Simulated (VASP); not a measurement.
# RbMgPO4 (Pna2_1) in VASP: electric field gradients with r2SCAN

Aim: the electric field gradients of RbMgPO4 with r2SCAN.

All numbers are computed with VASP 6.6.1; they aren't measurements. Logs are shortened: lines on timing, memory, paths and dates and some standing lists are left out, and cuts for length are marked.

### Step 1. The cell of the first run

It takes space group Pna2_1 (No. 33, orthorhombic). The conventional cell has a = 8.797 Å, b = 9.295 Å, c = 5.386 Å, α = 90.00°, β = 90.00°, γ = 90.00°. Within 4.2 Å of Rb (site symmetry 1) lie 15 O at 2.83 to 4.15 Å and 6 Mg at 3.59 to 4.11 Å and 6 P at 3.68 to 4.02 Å. Within 2.5 Å of Mg (site symmetry 1) lie 4 O at 1.90 to 1.95 Å. P (site symmetry 1) has 4 O at 1.52 to 1.54 Å within 2.0 Å. O (site symmetry 1) has 1 P at 1.54 Å and 1 Mg at 1.95 Å within 2.0 Å. O (site symmetry 1) has 1 P at 1.52 Å and 1 Mg at 1.90 Å within 2.0 Å. O (site symmetry 1) has 1 P at 1.53 Å and 1 Mg at 1.91 Å within 2.0 Å. Within 2.0 Å of O (site symmetry 1) lie 1 P at 1.54 Å and 1 Mg at 1.93 Å.

### Step 2. Electric field gradients, r2SCAN

Contents of POSCAR:

```
RbMgPO4
1.0
    8.7970219400      0.0000000000      0.0000000000
    0.0000000000      9.2949000400      0.0000000000
    0.0000000000      0.0000000000      5.3861916700
Rb Mg P O
4 4 4 16
Direct
    0.4961008400      0.2153175400      0.2286354800
    0.9961008400      0.2846824600      0.2286354800
    0.0038991600      0.7153175400      0.7286354800
    0.5038991600      0.7846824600      0.7286354800
    0.3178862700      0.5840755900      0.2473730800
    0.8178862700      0.9159244100      0.2473730800
    0.1821137300      0.0840755900      0.7473730800
    0.6821137300      0.4159244100      0.7473730800
    0.7069227600      0.5803121200      0.2465475000
    0.2069227600      0.9196878800      0.2465475000
    0.7930772400      0.0803121200      0.7465475000
    0.2930772400      0.4196878800      0.7465475000
    0.7688737700      0.5510836900      0.9842490800
    0.2688737700      0.9489163100      0.9842490800
    0.5337072200      0.5834419400      0.2381937200
    0.0337072200      0.9165580600      0.2381937200
    0.7650647000      0.7244976200      0.3452815900
    0.2650647000      0.7755023800      0.3452815900
    0.2605717900      0.0399542300      0.4219195500
    0.7605717900      0.4600457700      0.4219195500
    0.7311262300      0.0510836900      0.4842490800
    0.2311262300      0.4489163100      0.4842490800
    0.9662927800      0.0834419400      0.7381937200
    0.4662927800      0.4165580600      0.7381937200
    0.7349353000      0.2244976200      0.8452815900
    0.2349353000      0.2755023800      0.8452815900
    0.2394282100      0.5399542300      0.9219195500
    0.7394282100      0.9600457700      0.9219195500
```

Contents of INCAR.step1:

```
SYSTEM = RbMgPO4
PREC = Accurate
ENCUT = 520
ISMEAR = -1
SIGMA = 0.02
LREAL = Auto
LASPH = .TRUE.
NELM = 100
NBANDS = 100
GGA = PE
ALGO = Normal
EDIFF = 1E-4
LWAVE = .TRUE.
LCHARG = .FALSE.
```

Contents of INCAR.step2:

```
SYSTEM = RbMgPO4
PREC = Accurate
ENCUT = 520
EDIFF = 1E-8
ISMEAR = -1
SIGMA = 0.02
LREAL = Auto
LASPH = .TRUE.
NELM = 100
ALGO = Normal
ISIF = 2
LWAVE = .FALSE.
LCHARG = .FALSE.
METAGGA = R2SCAN
LMIXTAU = .TRUE.
LEFG = .TRUE.
NBANDS = 100
ISTART = 1
```

Contents of KPOINTS:

```
regular mesh
0
G
  3 3 5
  0 0 0
```

Potentials or basis: VASP PAW PBE potentials, release 64 (Rb_sv, Mg, P, O).

The run is started by

```sh
$ cat potpaw_PBE.64/Rb_sv/POTCAR potpaw_PBE.64/Mg/POTCAR potpaw_PBE.64/P/POTCAR potpaw_PBE.64/O/POTCAR > POTCAR
$ cp INCAR.step1 INCAR
$ mpirun -np 1 vasp_std > vasp.out
$ cp INCAR.step2 INCAR
$ mpirun -np 1 vasp_std > vasp.out
```

OUTCAR:

```text
SYSTEM = RbMgPO4
   PREC = Accurate
   ENCUT = 520
   EDIFF = 1E-8
   ISMEAR = -1
   LREAL = Auto
   LASPH = .TRUE.
   NELM = 100
   ISIF = 2
   METAGGA = R2SCAN
   ISTART = 1

 ion  position               nearest neighbor table
   1  0.496  0.215  0.229-  19 2.83  21 2.92  25 2.95  26 3.14  24 3.25  24 3.33  20 3.42  15 3.44
                            14 3.44  22 3.47   8 3.59  28 3.60  12 3.68   8 3.74  10 3.75   5 3.77
   2  0.996  0.285  0.229-  20 2.83  22 2.92  26 2.95  25 3.14  23 3.25  23 3.33  19 3.42  16 3.44
                            13 3.44  21 3.47   7 3.59  27 3.60  11 3.68   7 3.74   9 3.75   6 3.77
   3  0.004  0.715  0.729-  27 2.83  13 2.92  17 2.95  18 3.14  16 3.25  16 3.33  28 3.42  23 3.44
                            22 3.44  14 3.47   6 3.59  20 3.60  10 3.68   6 3.74  12 3.75   7 3.77
   4  0.504  0.785  0.729-  28 2.83  14 2.92  18 2.95  17 3.14  15 3.25  15 3.33  27 3.42  24 3.44
                            21 3.44  13 3.47   5 3.59  19 3.60   9 3.68   5 3.74  11 3.75   8 3.77
   5  0.318  0.584  0.247-  15 1.90  18 1.91  27 1.93  22 1.95  12 3.10  12 3.11  10 3.27   4 3.59
                             4 3.74   1 3.77   2 3.97   3 3.98   3 4.11
   6  0.818  0.916  0.247-  16 1.90  17 1.91  28 1.93  21 1.95  11 3.10  11 3.11   9 3.27   3 3.59
                             3 3.74   2 3.77   1 3.97   4 3.98   4 4.11
   7  0.182  0.084  0.747-  23 1.90  26 1.91  19 1.93  14 1.95  10 3.10  10 3.11  12 3.27   2 3.59
                             2 3.74   3 3.77   4 3.97   1 3.98   1 4.11
   8  0.682  0.416  0.747-  24 1.90  25 1.91  20 1.93  13 1.95   9 3.10   9 3.11  11 3.27   1 3.59
                             1 3.74   4 3.77   3 3.97   2 3.98   2 4.11
   9  0.707  0.580  0.247-  15 1.52  17 1.53  20 1.54  13 1.54   8 3.10   8 3.11   6 3.27   4 3.68
[... 9 lines left out ...]
  15  0.534  0.583  0.238-   9 1.52   5 1.90   4 3.25   4 3.33   1 3.44
  16  0.034  0.917  0.238-  10 1.52   6 1.90   3 3.25   3 3.33   2 3.44
  17  0.765  0.724  0.345-   9 1.53   6 1.91   3 2.95   4 3.14
  18  0.265  0.776  0.345-  10 1.53   5 1.91   4 2.95   3 3.14
  19  0.261  0.040  0.422-  10 1.54   7 1.93   1 2.83   2 3.42   4 3.60
  20  0.761  0.460  0.422-   9 1.54   8 1.93   2 2.83   1 3.42   3 3.60
  21  0.731  0.051  0.484-  11 1.54   6 1.95   1 2.92   4 3.44   2 3.47
  22  0.231  0.449  0.484-  12 1.54   5 1.95   2 2.92   3 3.44   1 3.47
  23  0.966  0.083  0.738-  11 1.52   7 1.90   2 3.25   2 3.33   3 3.44
  24  0.466  0.417  0.738-  12 1.52   8 1.90   1 3.25   1 3.33   4 3.44
  25  0.735  0.224  0.845-  11 1.53   8 1.91   1 2.95   2 3.14
  26  0.235  0.276  0.845-  12 1.53   7 1.91   2 2.95   1 3.14
  27  0.239  0.540  0.922-  12 1.54   5 1.93   3 2.83   4 3.42   2 3.60
  28  0.739  0.960  0.922-  11 1.54   6 1.93   4 2.83   3 3.42   1 3.60

  LATTYP: Found a simple orthorhombic cell.
 ALAT       =     5.3861916700
 B/A-ratio  =     1.6332545292
 C/A-ratio  =     1.7256905453

  Lattice vectors:

 A1 = (   0.0000000000,   0.0000000000,   5.3861916700)
 A2 = (   8.7970219400,   0.0000000000,   0.0000000000)
 A3 = (   0.0000000000,   9.2949000400,   0.0000000000)

Analysis of symmetry for initial positions (statically):
=====================================================================
 Subroutine PRICEL returns:
 Original cell was already a primitive cell.

 Routine SETGRP: Setting up the symmetry group for a
 simple orthorhombic supercell.

 Subroutine GETGRP returns: Found  4 space group operations
 (whereof  1 operations were pure point group operations)
 out of a pool of  8 trial point group operations.

The static configuration has the point symmetry C_1 .
 The point group associated with its full space group is C_2v.

Analysis of symmetry for dynamics (positions and initial velocities):
=====================================================================
 Subroutine PRICEL returns:
 Original cell was already a primitive cell.

 Routine SETGRP: Setting up the symmetry group for a
 simple orthorhombic supercell.

 Subroutine GETGRP returns: Found  4 space group operations
 (whereof  1 operations were pure point group operations)
 out of a pool of  8 trial point group operations.

The dynamic configuration has the point symmetry C_1 .
 The point group associated with its full space group is C_2v.

 Subroutine INISYM returns: Found  4 space group operations
 (whereof  1 operations are pure point group operations),
 and found     1 'primitive' translations

----------------------------------------------------------------------------------------

                                     Primitive cell

  volume of cell :     440.4151

  direct lattice vectors                    reciprocal lattice vectors
     8.797021940  0.000000000  0.000000000     0.113674833  0.000000000  0.000000000
     0.000000000  9.294900040  0.000000000     0.000000000  0.107585880  0.000000000
     0.000000000  0.000000000  5.386191670     0.000000000  0.000000000  0.185659936

  length of vectors
     8.797021940  9.294900040  5.386191670     0.113674833  0.107585880  0.185659936
[... 128 lines left out ...]
   POTIM  = 0.5000    time-step for ionic-motion
   TEBEG  =    0.0;   TEEND  =   0.0 temperature during run
   PSTRESS=    0.0 pullay stress
   NELECT =     160.0000    total number of electrons
   NUPDOWN=      -1.0000    fix difference up-down
   EMIN   =  10.00;   EMAX   =-10.00  energy-range for DOS
   EFERMI =   0.00;   METHOD = LEGACY
   ISMEAR =    -1;   SIGMA  =   0.02  broadening in eV -4-tet -1-fermi 0-gaus
   EFERMI_NEDOS =   21; number of points for ismear=-14 and -15
   IALGO  =     38    algorithm
   IMIX   =      4    mixing-type and parameters
     AMIX     =   0.40;   BMIX     =  1.00
     AMIX_MAG =   1.60;   BMIX_MAG =  1.00
  volume/ion in A,a.u.               =      15.73       106.15
  Fermi-wavevector in a.u.,A,eV,Ry     =   1.168138  2.207460 18.565775  1.364546
  Thomas-Fermi vector in A             =   2.304629
   LORBIT       =      0    0 simple, 1 ext, 2 COOP (PROOUT), +10 PAW based schemes
   METAGGA = R2SCAN    functional components
   LHFCALC =     F    Hartree Fock is set to
   AEXX    =    0.0000 exact exchange contribution
   IVDW    =     0    specifies the selected vdW correction
   LEPSILON=     F    determine dielectric tensor
   LRPA    =     F    only Hartree local field effects (RPA)
 non-spin polarized calculation
  energy-cutoff  :      520.00
  volume of cell :      440.42
 maximum number of plane-waves:     11887
 NGX is ok and might be reduce to    70
   NGX = 33   NGY = 35   NGZ = 21

 number of electron     160.0000015 magnetization

 Free energy of the ion-electron system (eV)
  ---------------------------------------------------
  ext. energy  EPLUGINS =         0.00000000
  ---------------------------------------------------
  free energy    TOTEN  =      -280.65696720 eV

  energy without entropy =     -280.65696720  energy(sigma->0) =     -280.65696720

 E-fermi :   0.2980     XC(G=0):  -9.2176

 val. band max:       -0.1898689026   @ k =   0.0000   0.0000   0.0000
 cond. band min:       5.0977801081   @ k =   0.0000   0.0000   0.0000
 fundamental gap:      5.2876490107
 Fermi energy:         0.2979997561

 k-point     1 :       0.0000    0.0000    0.0000
  band No.  band energies     occupation
      1     -25.2499      2.00000
      2     -25.2431      2.00000
      3     -25.2365      2.00000
      4     -25.2325      2.00000
      5     -21.2027      2.00000
      6     -21.1469      2.00000
[... 1129 lines left out ...]
     91       8.7781      0.00000
     92       8.8246      0.00000
 [bands above 92 left out]

------------------------ aborting loop because EDIFF is reached ----------------------------------------

  FORCE on cell =-STRESS in cart. coord.  units (eV):
  Direction    XX          YY          ZZ          XY          YZ          ZX
  --------------------------------------------------------------------------------------
  -------------------------------------------------------------------------------------
  Total        1.7659117      1.8447086      1.7918557      0.0000000      0.0000000      0.0000000
  in kB        6.4241750      6.7108286      6.5185563      0.0000000      0.0000000      0.0000000
  external PRESSURE =       6.5511866 kB  Pullay stress =       0.0000000 kB

 VOLUME and BASIS-vectors are now :
 -----------------------------------------------------------------------------
  energy-cutoff  :      520.00
  volume of cell :      440.42
      direct lattice vectors                 reciprocal lattice vectors
     8.797021940  0.000000000  0.000000000     0.113674833  0.000000000  0.000000000
     0.000000000  9.294900040  0.000000000     0.000000000  0.107585880  0.000000000
     0.000000000  0.000000000  5.386191670     0.000000000  0.000000000  0.185659936

 POSITION                                       TOTAL-FORCE (eV/Angst)
 -----------------------------------------------------------------------------------
      4.36421      2.00136      1.23147        -0.002504      0.011002      0.010855
      8.76272      2.64610      1.23147        -0.002504     -0.011002      0.010855
      0.03430      6.64881      3.92457         0.002504      0.011002      0.010855
      4.43281      7.29355      3.92457         0.002504     -0.011002      0.010855
      2.79645      5.42892      1.33240        -0.067954     -0.012920     -0.023353
      7.19496      8.51343      1.33240        -0.067954      0.012920     -0.023353
[... 20 lines left out ...]
      2.10626      5.01882      4.96564        -0.030090      0.087461      0.089297
      6.50477      8.92353      4.96564        -0.030090     -0.087461      0.089297
 -----------------------------------------------------------------------------------
    total drift:                                0.000000      0.000000     -0.007916

  FREE ENERGIE OF THE ION-ELECTRON SYSTEM (eV)
  ---------------------------------------------------
  free  energy   TOTEN  =      -280.6569672029 eV

  energy  without entropy=     -280.6569672029  energy(sigma->0) =     -280.65696720

 Electric field gradients (V/A^2)
---------------------------------------------------------------------
 ion       V_xx      V_yy      V_zz      V_xy      V_xz      V_yz
---------------------------------------------------------------------
   1     -25.247    21.182     4.065    -6.107     7.725    22.264
   2     -25.247    21.182     4.065     6.107     7.725   -22.264
   3     -25.247    21.182     4.065     6.107    -7.725    22.264
   4     -25.247    21.182     4.065    -6.107    -7.725   -22.264
   5       1.763    -0.765    -0.997    -2.131     0.752    -1.250
   6       1.763    -0.765    -0.997     2.131     0.752     1.250
[... 20 lines left out ...]
  27     -33.313    20.613    12.700   -25.037   -19.972    56.540
  28     -33.313    20.613    12.700    25.037   -19.972   -56.540
---------------------------------------------------------------------

 Electric field gradients after diagonalization (V/A^2)
 (convention: |V_zz| > |V_xx| > |V_yy|)
----------------------------------------------------------------------
 ion       V_xx      V_yy      V_zz     asymmetry (V_yy - V_xx)/ V_zz
----------------------------------------------------------------------
   1     -30.312    -6.171    36.483       0.662
   2     -30.312    -6.171    36.483       0.662
   3     -30.312    -6.171    36.483       0.662
   4     -30.312    -6.171    36.483       0.662
   5      -2.429    -0.927     3.357       0.447
   6      -2.429    -0.927     3.357       0.447
[... 20 lines left out ...]
  27     -43.687   -38.481    82.168       0.063
  28     -43.687   -38.481    82.168       0.063
----------------------------------------------------------------------

           NMR quadrupolar parameters

 Cq : quadrupolar parameter    Cq=e*Q*V_zz/h
 eta: asymmetry parameters     (V_yy - V_xx)/ V_zz
 Q  : nuclear electric quadrupole moment in mb (millibarn)
----------------------------------------------------------------------
 ion       Cq(MHz)       eta       Q (mb)
----------------------------------------------------------------------
   1       0.088       0.662       1.000
   2       0.088       0.662       1.000
   3       0.088       0.662       1.000
   4       0.088       0.662       1.000
   5       0.008       0.447       1.000
   6       0.008       0.447       1.000
[... 20 lines left out ...]
  27       0.199       0.063       1.000
  28       0.199       0.063       1.000
----------------------------------------------------------------------
```

Run time: 24 min. Hardware: 1 thread of Intel Xeon 6975P-C (Granite Rapids), shared host; peak memory 0.7 GiB.

What came out:

* Free energy: -280.6570 eV
* Pressure: 0.7 GPa
* Largest force: 0.172 eV/Å
* Band gap on the k mesh: 5.29 eV
* Largest electric field gradient by atom: Rb +36.5; Mg +3.4; P -2.8; O +81.6, +83.6, +82.2 (each value once) V/Å²

Forces on the atoms (eV/Å):
```
Rb  -0.003  0.011  0.011
Rb  -0.003 -0.011  0.011
Rb   0.003  0.011  0.011
Rb   0.003 -0.011  0.011
Mg  -0.068 -0.013 -0.023
Mg  -0.068  0.013 -0.023
Mg   0.068 -0.013 -0.023
Mg   0.068  0.013 -0.023
P   -0.039  0.000  0.001
P   -0.039  0.000  0.001
P    0.039  0.000  0.001
P    0.039  0.000  0.001
O    0.037 -0.030 -0.117
O    0.037  0.030 -0.117
O   -0.172 -0.001  0.000
O   -0.172  0.001  0.000
O    0.043  0.123  0.039
O    0.043 -0.123  0.039
O    0.030  0.087  0.089
O    0.030 -0.087  0.089
O   -0.037 -0.030 -0.117
O   -0.037  0.030 -0.117
O    0.172 -0.001  0.000
O    0.172  0.001  0.000
O   -0.043  0.123  0.039
O   -0.043 -0.123  0.039
O   -0.030  0.087  0.089
O   -0.030 -0.087  0.089
```

Levels at points of the mesh, in eV from the valence-band top:
| k point | band 77 | band 78 | band 79 | band 80 | band 81 | band 82 | band 83 | band 84 |
| --- | --- | --- | --- | --- | --- | --- | --- | --- |
| (0.00, 0.00, 0.00) | -0.28 | -0.22 | -0.08 | 0.00 | 5.29 | 7.31 | 7.41 | 7.76 |

Electric field gradients, principal values (V/Å²):
```tsv
atom	least	middle	greatest (by size)
1 Rb	-6.171	-30.312	36.483
2 Rb	-6.171	-30.312	36.483
3 Rb	-6.171	-30.312	36.483
4 Rb	-6.171	-30.312	36.483
5 Mg	-0.927	-2.429	3.357
6 Mg	-0.927	-2.429	3.357
7 Mg	-0.927	-2.429	3.357
8 Mg	-0.927	-2.429	3.357
9 P	0.287	2.466	-2.754
10 P	0.287	2.466	-2.754
11 P	0.287	2.466	-2.754
12 P	0.287	2.466	-2.754
13 O	-37.411	-44.223	81.634
14 O	-37.411	-44.223	81.634
15 O	-40.473	-43.164	83.637
16 O	-40.473	-43.164	83.637
17 O	-37.420	-46.189	83.608
18 O	-37.420	-46.189	83.608
19 O	-38.481	-43.687	82.168
20 O	-38.481	-43.687	82.168
21 O	-37.411	-44.223	81.634
22 O	-37.411	-44.223	81.634
23 O	-40.473	-43.164	83.637
24 O	-40.473	-43.164	83.637
25 O	-37.420	-46.189	83.608
26 O	-37.420	-46.189	83.608
27 O	-38.481	-43.687	82.168
28 O	-38.481	-43.687	82.168
```

Caveat: without QUAD_EFG the Cq values of the log hold for a quadrupole moment of 1 mb, not for the nuclei; the PAW data sets were made with another functional, which shifts forces and pressure a little. A k mesh can miss the band edges.
